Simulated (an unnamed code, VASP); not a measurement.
# ZnSe (Stilleite): VASP beside the unnamed code, part 2 of 2

One calculation is typed for both programs; each brings its own data sets. How far apart do they land? The cell is taken from a series of runs on this material, whose earlier steps may have relaxed, scaled, displaced or heated it; both programs get it as it stands.

VASP 6.6.1 and the unnamed code.

So far: The structure; the unnamed code: zone-centre phonons, PBE.

### Step 3. VASP: zone-centre phonons, PBE

Level of this step: PBE; plane waves and PAW (Zn, Se) (VASP).

The same cell, functional and mesh now go to VASP, with its own data sets.

Lines of VASP's logs that name or quote its potential files are left out.

Contents of INCAR:

```
SYSTEM = ZnSe
PREC = Accurate
ENCUT = 500
EDIFF = 1E-08
NELM = 120
ISMEAR = 0
SIGMA = 0.01
LREAL = .FALSE.
ALGO = Normal
GGA = PE
NBANDS = 15
LORBIT = 11
LWAVE = .FALSE.
LCHARG = .FALSE.
ISIF = 2
IBRION = 8
LEPSILON = .TRUE.
LASPH = .TRUE.
GGA_COMPAT = .FALSE.
EFERMI = MIDGAP
KPAR = 2
```

Contents of POSCAR:

```
ZnSe
1.0
    0.1250394216      2.8767013590      2.8767013590
    2.8767013590      0.1250394216      2.8767013590
    2.8767013590      2.8767013590      0.1250394216
Zn Se
1 1
Direct
    0.9961318557      0.9961318557      0.9961318557
    0.7538681443      0.7538681443      0.7538681443
```

Contents of KPOINTS:

```
Automatic mesh
0
Gamma
12 12 12
0 0 0
```

Potentials, in the order of the species: Zn and Se (PBE family, release 64).

Run with:

```bash
> mpirun -np 2 vasp_std
```

Numbers of over 12 decimals in the logs are rounded to 6 here.

The program printed:

```text
[banner, memory and clock lines left out]
running    2 mpi-ranks, on    1 nodes
 distrk:  each k-point on    1 cores,    2 groups
 distr:  one band on    1 cores,    1 groups

 POSCAR found type information on POSCAR ZnSe
 POSCAR found :  2 types and       2 ions
 LDA part: xc-table for (Slater+PW92), standard interpolation
 POSCAR, INCAR and KPOINTS ok, starting setup
 FFT: planning ... GRIDC
 FFT: planning ... GRID_SOFT
 FFT: planning ... GRID
 WAVECAR not read
 entering main loop
       N       E                     dE             d eps       ncg     rms          rms(c)
DAV:   1     0.864450082668E+02    0.86445E+02   -0.86618E+03  5678   0.135E+03
DAV:   2    -0.824611894219E+00   -0.87270E+02   -0.82491E+02  6307   0.258E+02
DAV:   3    -0.621995387256E+01   -0.53953E+01   -0.53730E+01  7021   0.635E+01
DAV:   4    -0.626397052435E+01   -0.44017E-01   -0.44012E-01  6685   0.617E+00
DAV:   5    -0.626418265363E+01   -0.21213E-03   -0.21213E-03  7280   0.392E-01    0.494E+00
DAV:   6    -0.598912354754E+01    0.27506E+00   -0.57637E-01  8334   0.260E+01    0.376E+00
DAV:   7    -0.596905271529E+01    0.20071E-01   -0.17310E-01  6489   0.387E+00    0.158E+00
DAV:   8    -0.596881957539E+01    0.23314E-03   -0.48722E-03  7555   0.724E-01    0.460E-01
DAV:   9    -0.596902334351E+01   -0.20377E-03   -0.11475E-03  6643   0.268E-01    0.660E-02
DAV:  10    -0.596912357766E+01   -0.10023E-03   -0.18218E-04  6959   0.104E-01    0.216E-02
DAV:  11    -0.596912268197E+01    0.89569E-06   -0.34718E-05  6461   0.484E-02    0.484E-03
DAV:  12    -0.596912381751E+01   -0.11355E-05   -0.44786E-06  7042   0.133E-02    0.317E-03
DAV:  13    -0.596912384568E+01   -0.28170E-07   -0.54999E-07  6678   0.632E-03    0.873E-04
DAV:  14    -0.596912392061E+01   -0.74930E-07   -0.69180E-08  7238   0.299E-03    0.538E-04
DAV:  15    -0.596912390009E+01    0.20522E-07   -0.11079E-08  5110   0.197E-03    0.106E-04
DAV:  16    -0.596912390639E+01   -0.63010E-08   -0.10545E-09  3409   0.470E-04
   1 F= -.59691239E+01 E0= -.59691239E+01  d E =0.000000E+00
 Linear response reoptimize wavefunctions to high precision
DAV:   1    -0.596912390915E+01   -0.27669E-08   -0.25409E-10  4284   0.228E-04
DAV:   2    -0.596912390917E+01   -0.12960E-10   -0.27307E-11  3094   0.523E-05
 Linear response G [H, r] |phi>, progress :
  Direction:   1
       N       E                     dE             d eps       ncg     rms
RMM:   1    -0.510768637642E+02   -0.51077E+02    0.18541E+02  9345   0.690E+01
RMM:   2    -0.525770888714E+02   -0.15002E+01   -0.86468E+00  9714   0.224E+01
RMM:   3    -0.527363151553E+02   -0.15923E+00   -0.35872E-01 10151   0.439E+00
RMM:   4    -0.527423764750E+02   -0.60613E-02   -0.24106E-02 10729   0.836E-01
RMM:   5    -0.527419882234E+02    0.38825E-03   -0.25465E-03 10808   0.207E-01
RMM:   6    -0.527419359737E+02    0.52250E-04   -0.58906E-04 11035   0.541E-02
RMM:   7    -0.527419047948E+02    0.31179E-04   -0.13793E-04 10881   0.163E-02
RMM:   8    -0.527418965746E+02    0.82202E-05   -0.21044E-05  9390   0.517E-03
RMM:   9    -0.527418942158E+02    0.23587E-05   -0.32917E-06  8372   0.182E-03
RMM:  10    -0.527418935381E+02    0.67773E-06    0.14628E-05  7737   0.715E-04
RMM:  11    -0.527418931275E+02    0.41064E-06    0.83602E-06  6708   0.364E-04
RMM:  12    -0.527418930872E+02    0.40259E-07    0.23069E-05  6019   0.239E-04
RMM:  13    -0.527418930175E+02    0.69704E-07    0.75961E-06  5303   0.202E-04
RMM:  14    -0.527418930374E+02   -0.19902E-07    0.21614E-05  4657   0.190E-04
RMM:  15    -0.527418929999E+02    0.37506E-07    0.52322E-06  4219   0.183E-04
RMM:  16    -0.527418929982E+02    0.16825E-08    0.16435E-05  3864   0.182E-04
RMM:  17    -0.527418929885E+02    0.97672E-08    0.47471E-06  3627   0.179E-04
 Linear response G [H, r] |phi>, progress :
  Direction:   2
       N       E                     dE             d eps       ncg     rms
RMM:   1    -0.541033046468E+02   -0.54103E+02    0.13268E+02  9383   0.661E+01
RMM:   2    -0.567745470650E+02   -0.26712E+01   -0.82670E+00  9599   0.213E+01
RMM:   3    -0.568763034298E+02   -0.10176E+00   -0.29911E-01 10241   0.418E+00
RMM:   4    -0.568825154228E+02   -0.62120E-02   -0.26088E-02 10715   0.817E-01
RMM:   5    -0.568820497521E+02    0.46567E-03   -0.31482E-03 10770   0.207E-01
RMM:   6    -0.568819704653E+02    0.79287E-04   -0.61760E-04 10969   0.559E-02
RMM:   7    -0.568819393758E+02    0.31089E-04   -0.14937E-04 10908   0.174E-02
RMM:   8    -0.568819308845E+02    0.84913E-05   -0.39512E-05  9397   0.595E-03
RMM:   9    -0.568819284635E+02    0.24210E-05    0.84931E-06  8461   0.224E-03
RMM:  10    -0.568819276311E+02    0.83241E-06   -0.21336E-04  7770   0.102E-03
RMM:  11    -0.568819271252E+02    0.50592E-06   -0.17914E-04  6611   0.573E-04
RMM:  12    -0.568819271192E+02    0.59790E-08   -0.23124E-04  5938   0.433E-04
RMM:  13    -0.568819269830E+02    0.13619E-06   -0.16955E-04  5417   0.372E-04
[...]
RMM:   4    -0.852389483959E+00   -0.42138E-05   -0.38669E-05 10280   0.214E-02
RMM:   5    -0.852389651160E+00   -0.16720E-06   -0.47923E-06 10229   0.610E-03
RMM:   6    -0.852389646938E+00    0.42229E-08   -0.91174E-07  8514   0.192E-03
RMM:   7    -0.852389658953E+00   -0.12015E-07   -0.19838E-07  6685   0.703E-04
RMM:   8    -0.852389653263E+00    0.56894E-08   -0.38707E-08  6642   0.267E-04
[...]
RMM:   9    -0.850676607506E+00    0.17205E-04   -0.17754E-06 24169   0.192E-03    0.419E-04
RMM:  10    -0.850679745343E+00   -0.31378E-05   -0.30476E-07 26308   0.794E-04    0.139E-04
RMM:  11    -0.850682326340E+00   -0.25810E-05   -0.10142E-07 22277   0.207E-04    0.558E-05
RMM:  12    -0.850681588797E+00    0.73754E-06   -0.32015E-08 19993   0.110E-04    0.122E-05
RMM:  13    -0.850681355775E+00    0.23302E-06   -0.20858E-09 13259   0.396E-05    0.375E-06
 change of polarisation eV/A/(eV/A) component  1 :     1.566     0.305    -0.250
 dielectric tensor                  component  1 :     7.367     1.238    -1.018
 Linear response to external field, progress :
  Direction:   2
       N       E                     dE             d eps       ncg     rms          rms(c)
RMM:   1    -0.765030225894E+00   -0.76503E+00   -0.30679E+00 19699   0.358E+00
RMM:   2    -0.830522234167E+00   -0.65492E-01   -0.13744E-02 25159   0.694E-01    0.138E+00
RMM:   3    -0.801875133660E+00    0.28647E-01   -0.24442E-02 24440   0.849E-01    0.763E-01
RMM:   4    -0.831677975112E+00   -0.29803E-01   -0.28788E-02 25243   0.921E-01    0.164E-01
RMM:   5    -0.846997898567E+00   -0.15320E-01   -0.11754E-03 23257   0.223E-01    0.348E-02
RMM:   6    -0.849426793108E+00   -0.24289E-02    0.10328E-06 23653   0.629E-02    0.219E-02
RMM:   7    -0.850412173816E+00   -0.98538E-03   -0.16219E-05 24515   0.281E-02    0.410E-03
RMM:   8    -0.850691046945E+00   -0.27887E-03    0.23145E-07 24670   0.749E-03    0.133E-03
RMM:   9    -0.850674082641E+00    0.16964E-04   -0.30354E-07 24171   0.190E-03    0.418E-04
RMM:  10    -0.850677339750E+00   -0.32571E-05   -0.66788E-08 26318   0.790E-04    0.139E-04
RMM:  11    -0.850679897587E+00   -0.25578E-05    0.29811E-08 22239   0.206E-04    0.558E-05
RMM:  12    -0.850679161341E+00    0.73625E-06    0.11764E-08 20027   0.110E-04    0.122E-05
RMM:  13    -0.850678935489E+00    0.22585E-06   -0.54775E-09 13223   0.395E-05    0.377E-06
 change of polarisation eV/A/(eV/A) component  2 :     0.200     1.566    -0.146
 dielectric tensor                  component  2 :     0.814     7.367    -0.595
 Linear response to external field, progress :
  Direction:   3
       N       E                     dE             d eps       ncg     rms          rms(c)
RMM:   1    -0.765499771118E+00   -0.76550E+00   -0.30726E+00 19689   0.358E+00
RMM:   2    -0.830485137518E+00   -0.64985E-01   -0.13594E-02 25157   0.693E-01    0.138E+00
RMM:   3    -0.801854193683E+00    0.28631E-01   -0.24306E-02 24433   0.849E-01    0.763E-01
RMM:   4    -0.831650202002E+00   -0.29796E-01   -0.28555E-02 25234   0.922E-01    0.164E-01
RMM:   5    -0.846997519392E+00   -0.15347E-01   -0.12445E-03 23236   0.223E-01    0.349E-02
RMM:   6    -0.849433439810E+00   -0.24359E-02   -0.63956E-05 23658   0.630E-02    0.219E-02
RMM:   7    -0.850413038507E+00   -0.97960E-03   -0.16778E-05 24500   0.282E-02    0.410E-03
RMM:   8    -0.850692668426E+00   -0.27963E-03   -0.19827E-06 24609   0.750E-03    0.134E-03
RMM:   9    -0.850675557799E+00    0.17111E-04   -0.10954E-06 24177   0.191E-03    0.419E-04
RMM:  10    -0.850678740271E+00   -0.31825E-05   -0.12030E-07 26296   0.791E-04    0.139E-04
RMM:  11    -0.850681335784E+00   -0.25955E-05   -0.47141E-08 22283   0.206E-04    0.557E-05
RMM:  12    -0.850680604505E+00    0.73128E-06   -0.97691E-09 20023   0.110E-04    0.122E-05
RMM:  13    -0.850680374758E+00    0.22975E-06    0.24641E-09 13236   0.394E-05    0.374E-06
 change of polarisation eV/A/(eV/A) component  3 :     0.304    -0.249     1.566
 dielectric tensor                  component  3 :     1.234    -1.014     7.367
 Linear response DOF=           2
 Linear response progress:
  Degree of freedom:   1/  2
       N       E                     dE             d eps       ncg     rms          rms(c)
RMM:   1    -0.211662306953E+00   -0.21166E+00   -0.11872E-02 19942   0.200E+00
RMM:   2    -0.209964279203E+00    0.16980E-02   -0.23957E-03 22852   0.362E-01    0.853E-02
RMM:   3    -0.209685887540E+00    0.27839E-03   -0.30115E-05 25922   0.450E-02    0.518E-02
RMM:   4    -0.209310571300E+00    0.37532E-03   -0.18286E-05 26647   0.311E-02    0.253E-03
RMM:   5    -0.209319078675E+00   -0.85074E-05   -0.11784E-08 27512   0.419E-03    0.111E-03
RMM:   6    -0.209318455156E+00    0.62352E-06   -0.12125E-07 27236   0.202E-03    0.385E-04
RMM:   7    -0.209316617460E+00    0.18377E-05    0.24645E-08 27425   0.544E-04    0.123E-04
RMM:   8    -0.209316682921E+00   -0.65461E-07    0.65782E-09 28133   0.196E-04    0.232E-05
RMM:   9    -0.209316762020E+00   -0.79100E-07    0.27589E-09 28030   0.575E-05    0.493E-06
RMM:  10    -0.209316763300E+00   -0.12794E-08    0.10609E-09 27874   0.121E-05    0.356E-06
 first order change of Fermi-energy  -0.21435E+00
 force on displaced ion       1 direction 1 :  -6.054   0.108   0.108
 Born effective charge ion    1 direction 1 :   2.032   0.073   0.073
 Linear response progress:
  Degree of freedom:   2/  2
       N       E                     dE             d eps       ncg     rms          rms(c)
RMM:   1    -0.822212255265E-01   -0.82221E-01    0.10759E-01 34415   0.172E+00
RMM:   2    -0.817343843774E-01    0.48684E-03   -0.30132E-03 22535   0.479E-01    0.117E-01
RMM:   3    -0.820049303927E-01   -0.27055E-03   -0.14257E-04 25143   0.955E-02    0.652E-02
RMM:   4    -0.824524997061E-01   -0.44757E-03   -0.38296E-05 25335   0.457E-02    0.816E-03
RMM:   5    -0.824771410206E-01   -0.24641E-04   -0.11692E-06 25390   0.894E-03    0.440E-03
RMM:   6    -0.824677632397E-01    0.93778E-05   -0.10062E-07 25254   0.245E-03    0.174E-03
RMM:   7    -0.824655190946E-01    0.22441E-05   -0.36406E-08 24814   0.109E-03    0.175E-04
RMM:   8    -0.824675416545E-01   -0.20226E-05    0.26000E-08 26061   0.267E-04    0.559E-05
RMM:   9    -0.824677065491E-01   -0.16489E-06    0.36524E-10 24732   0.115E-04    0.190E-05
RMM:  10    -0.824674975345E-01    0.20901E-06    0.11784E-09 26187   0.324E-05    0.105E-05
RMM:  11    -0.824675398017E-01   -0.42267E-07    0.56308E-10 23209   0.140E-05    0.326E-06
RMM:  12    -0.824675545124E-01   -0.14711E-07    0.72450E-10 22926   0.462E-06    0.943E-07
RMM:  13    -0.824675536214E-01    0.89095E-09    0.14079E-10 18430   0.189E-06    0.114E-07
 first order change of Fermi-energy   0.21483E+00
 force on displaced ion       2 direction 1 :  -6.052   0.113   0.113
 Born effective charge ion    2 direction 1 :  -2.037  -0.073  -0.073
 Born effective charges drift removed
 Linear response finished
```

OUTCAR, selected parts (step 3):

```text
ion  position               nearest neighbor table
   1  0.996  0.996  0.996-   2 2.43   2 2.43   2 2.43   2 2.47
   2  0.754  0.754  0.754-   1 2.43   1 2.43   1 2.43   1 2.47

  LATTYP: Found a trigonal (rhomboedric) cell.
 ALAT       =     4.0701911840
 COS(alpha) =     0.5429533455

 Subroutine GETGRP returns: Found  6 space group operations
 (whereof  6 operations were pure point group operations)

The static configuration has the point symmetry C_3v.

 Found    189 irreducible k-points:

   k-points           NKPTS =    189   k-points in BZ     NKDIM =    189   number of bands    NBANDS=     15

   dimension x,y,z NGX =    30 NGY =   30 NGZ =   30
   dimension x,y,z NGXF=    60 NGYF=   60 NGZF=   60

   ENCUT  =  500.0 eV  36.75 Ry    6.06 a.u.   7.42  7.42  7.42*2*pi/ulx,y,z

   NELECT =      18.0000    total number of electrons

 k-points in reciprocal lattice and weights: Automatic mesh
   0.00000000  0.00000000  0.00000000       0.001
   0.08333333  0.00000000  0.00000000       0.003
   0.16666667  0.00000000 -0.00000000       0.003
   0.25000000  0.00000000 -0.00000000       0.003
   0.33333333  0.00000000  0.00000000       0.003
   0.41666667  0.00000000  0.00000000       0.003
   0.50000000  0.00000000 -0.00000000       0.002
   0.08333333  0.08333333  0.00000000       0.003
   0.16666667  0.08333333  0.00000000       0.007
[...]
-0.41666667  0.50000000  0.41666667       0.003
   0.50000000  0.50000000  0.50000000       0.001

 average (electrostatic) potential at core
       1 -36.9579       2 -55.8143

  Total        1.0649263      1.0649263      1.0649263     -0.4979378     -0.4979378     -0.4979378
  in kB       38.3334336     38.3334336     38.3334336    -17.9239326    -17.9239326    -17.9239326
  external PRESSURE =      38.3334336 kB  Pullay stress =       0.0000000 kB

  energy-cutoff  :      500.00
  volume of cell :       44.51
      direct lattice vectors                 reciprocal lattice vectors
     0.125039422  2.876701359  2.876701359    -0.185573458  0.177843278  0.177843278
     2.876701359  0.125039422  2.876701359     0.177843278 -0.185573458  0.177843278
     2.876701359  2.876701359  0.125039422     0.177843278  0.177843278 -0.185573458

 POSITION                                       TOTAL-FORCE (eV/Angst)
 -----------------------------------------------------------------------------------
      5.85570      5.85570      5.85570        -0.001924     -0.001924     -0.001924
      4.43157      4.43157      4.43157         0.001924      0.001924      0.001924
 -----------------------------------------------------------------------------------
    total drift:                               -0.000063     -0.000063     -0.000062

 MACROSCOPIC STATIC DIELECTRIC TENSOR (including local field effects in DFT)
 ------------------------------------------------------
           7.367492     0.109802     0.109802
           0.109802     7.367492     0.109802
           0.109802     0.109802     7.367492
 ------------------------------------------------------

 PIEZOELECTRIC TENSOR (including local field effects)  for field in x, y, z        (C/m^2)
          XX          YY          ZZ          XY          YZ          ZX
  --------------------------------------------------------------------------------
  x    -0.08106     0.05339     0.05339    -0.00408     0.69851    -0.00408
  y     0.05339    -0.08106     0.05339    -0.00408    -0.00408     0.69851
  z     0.05339     0.05339    -0.08106     0.69851    -0.00408    -0.00408

 BORN EFFECTIVE CHARGES (including local field effects) (in |e|, cummulative output)
 ---------------------------------------------------------------------------------
 ion    1
    1     2.03450     0.07286     0.07286
    2     0.07286     2.03450     0.07286
    3     0.07286     0.07286     2.03450
 ion    2
    1    -2.03450    -0.07286    -0.07286
    2    -0.07286    -2.03450    -0.07286
    3    -0.07286    -0.07286    -2.03450

 Eigenvectors and eigenvalues of the dynamical matrix
 ----------------------------------------------------

   1 f  =    6.489309 THz    40.773532 2PiTHz  216.460054 cm-1    26.837614 meV
             X         Y         Z           dx          dy          dz
      5.855703  5.855703  5.855703     0.373774    0.223779   -0.597553
      4.431570  4.431570  4.431570    -0.340246   -0.203705    0.543951

   2 f  =    6.489309 THz    40.773532 2PiTHz  216.460054 cm-1    26.837614 meV
             X         Y         Z           dx          dy          dz
      5.855703  5.855703  5.855703     0.474196   -0.560796    0.086600
      4.431570  4.431570  4.431570    -0.431660    0.510491   -0.078832

   3 f  =    6.312864 THz    39.664892 2PiTHz  210.574462 cm-1    26.107894 meV
             X         Y         Z           dx          dy          dz
      5.855703  5.855703  5.855703     0.427234    0.427234    0.427234
      4.431570  4.431570  4.431570    -0.388335   -0.388335   -0.388335

   4 f/i=    0.000977 THz     0.006141 2PiTHz    0.032600 cm-1     0.004042 meV
             X         Y         Z           dx          dy          dz
      5.855703  5.855703  5.855703    -0.538084    0.366110    0.171973
      4.431570  4.431570  4.431570    -0.591108    0.402188    0.188920

   5 f/i=    0.000977 THz     0.006141 2PiTHz    0.032600 cm-1     0.004042 meV
             X         Y         Z           dx          dy          dz
      5.855703  5.855703  5.855703     0.112085    0.409952   -0.522037
      4.431570  4.431570  4.431570     0.123130    0.450349   -0.573479

   6 f/i=    0.003704 THz     0.023270 2PiTHz    0.123539 cm-1     0.015317 meV
             X         Y         Z           dx          dy          dz
      5.855703  5.855703  5.855703     0.388335    0.388335    0.388335
      4.431570  4.431570  4.431570     0.427234    0.427234    0.427234

 MACROSCOPIC STATIC DIELECTRIC TENSOR IONIC CONTRIBUTION
 ------------------------------------------------------
           2.796759     0.258463     0.258463
           0.258463     2.796759     0.258463
           0.258463     0.258463     2.796759
 ------------------------------------------------------

 ELASTIC MODULI CONTR FROM IONIC RELAXATION (kBar)
 Direction    XX          YY          ZZ          XY          YZ          ZX
 --------------------------------------------------------------------------------
 XX         -11.3560    -10.7414    -10.7414     20.8256     33.9546     21.3541
 YY         -10.7414    -11.3560    -10.7414     21.3541     20.8256     33.9546
 ZZ         -10.7414    -10.7414    -11.3560     33.9546     21.3541     20.8256
 XY          20.8256     21.3541     33.9546   -238.5931     31.0405     31.0405
 YZ          33.9546     20.8256     21.3541     31.0405   -238.5931     31.0405
 ZX          21.3541     33.9546     20.8256     31.0405     31.0405   -238.5931
 --------------------------------------------------------------------------------

 PIEZOELECTRIC TENSOR IONIC CONTR  for field in x, y, z        (C/m^2)
          XX          YY          ZZ          XY          YZ          ZX
  --------------------------------------------------------------------------------
  x     0.12824     0.09108     0.09108     0.03542    -0.75852     0.00346
  y     0.09108     0.12824     0.09108     0.00346     0.03542    -0.75852
  z     0.09108     0.09108     0.12824    -0.75852     0.00346     0.03542
```

### Step 4. Side by side

Known differences besides the potentials themselves: fixed occupations in the unnamed code, narrow Gaussian smearing in VASP; VASP's response is taken on the typed mesh, the unnamed code refines its own for the field response alone; the data sets hold 28 valence electrons in the unnamed code (on its PAW soft_1 files) and 18 in VASP; the cutoff is 420 eV in the unnamed code and 500 eV in VASP. Total energies have different zeros and are not compared.

Both answers:

```
                                     quantity  unnamed  VASP  difference
                                        ε∞ xx    7.31   7.37     -0.81 %
                                        ε∞ yy    7.31   7.37     -0.81 %
                                        ε∞ zz    7.31   7.37     -0.81 %
Born charge of Zn1 (mean of the diagonal) (e)    2.02   2.03       -0.01
Born charge of Se2 (mean of the diagonal) (e)   -2.02  -2.03       +0.01
                        optical mode 1 (cm⁻¹)   208.5  210.6     -0.99 %
                   optical mode 2 to 3 (cm⁻¹)   214.8  216.5     -0.74 %
```

Modes are paired by rising frequency, not by their patterns, so a pair may set unlike modes beside each other; they are those without the splitting of longitudinal modes.

### Step 5. Summary of results

- r.m.s. difference of the optical zone-centre modes, each program's sorted by frequency (zone-centre phonons, PBE): 1.8 cm⁻¹
- difference in optical mode 1 (zone-centre phonons, PBE): -1.0 %

The r.m.s. difference of the optical zone-centre modes, each program's sorted by frequency is 1.8 cm⁻¹ (zone-centre phonons, PBE). The data sets hold unlike numbers of valence electrons (28 in the unnamed code and 18 in VASP), so part of the differences may come from the potentials. Among the rows given in per cent, the largest difference of the zone-centre phonons, PBE pair is in optical mode 1, -1.0 %. How closely two codes agree says nothing of how well the functional describes the real material.

[Lines on the potential files, build, host, timing and source positions are cut from VASP's logs without a mark.]

[Logs are printed without paths, hosts, clocks, repeated set-up lines and the standing remarks that a program may print on its own settings, such as how far it seeks lower states.]

[Hosts, paths, dates, database ids (printed as entryN), source tags and the programs' standing remarks are cut or masked in the printed files.]

[VASP runs that did not converge can be left out without a line of their own.]
